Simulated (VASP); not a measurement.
Here is a VASP 6.6.1 calculation.

File INCAR:

```
SYSTEM = K2Br2F7
PREC = Accurate
ENCUT = 520
EDIFF = 1E-6
ISMEAR = -1
SIGMA = 0.1
LREAL = .False.
LASPH = .True.
NELM = 60
ALGO = Fast
ISIF = 2
LWAVE = .False.
LCHARG = .False.
GGA = PE
NBANDS = 52
```

File KPOINTS:

```
Automatic mesh
0
Gamma
  3 3 3
  0 0 0
```

POSCAR

```
K2Br2F7
1.0
    0.0000000000      6.1806970000      0.0000002800
    6.1806970000      0.0000000000      0.0000002800
    3.0903487500      3.0903487500     -5.5986377200
Br K F
2 2 7
Direct
    0.4971714968      0.0122721400      0.0000173511
    0.0023815872      0.4708213118      0.0056233559
    0.7277383992      0.7291071769      0.5324186984
    0.2591513839      0.2318384449      0.4883665052
    0.5545862052      0.0440358579      0.2341378802
    0.0595698899      1.1643350968      0.2165048720
    0.7416910168      0.4889761531      0.2716675771
    0.9467925445      0.7611595972      0.7926468366
    0.4314671354      0.9694388237      0.7757886131
    0.2697641453      0.4807651052      0.7261657949
    0.8432969543      0.2983289677      0.7028397829
```

Potentials or basis: VASP PAW PBE potentials, release 64 (Br, K_sv, F).

Launch:

```sh
$ cat potpaw_PBE.64/Br/POTCAR potpaw_PBE.64/K_sv/POTCAR potpaw_PBE.64/F/POTCAR > POTCAR
$ mpirun -np 1 vasp_std > vasp.out
```

(1) Predict the pressure.

(2) Estimate the largest force.

Answers

(1) 1.4 GPa.

(2) 0.529 eV/Å.

Caveat: the k mesh is coarse (spacing up to 0.39 Å⁻¹), so the values aren't converged; an odd number of electrons without spin polarisation forces a metal; a magnetic or distorted state may lie lower.

The PBE single point behind this (11 atoms in its input) took 2.5 min of wall time on one MPI rank of Intel Xeon 6975P-C (Granite Rapids). The host was shared, so the time is rough.
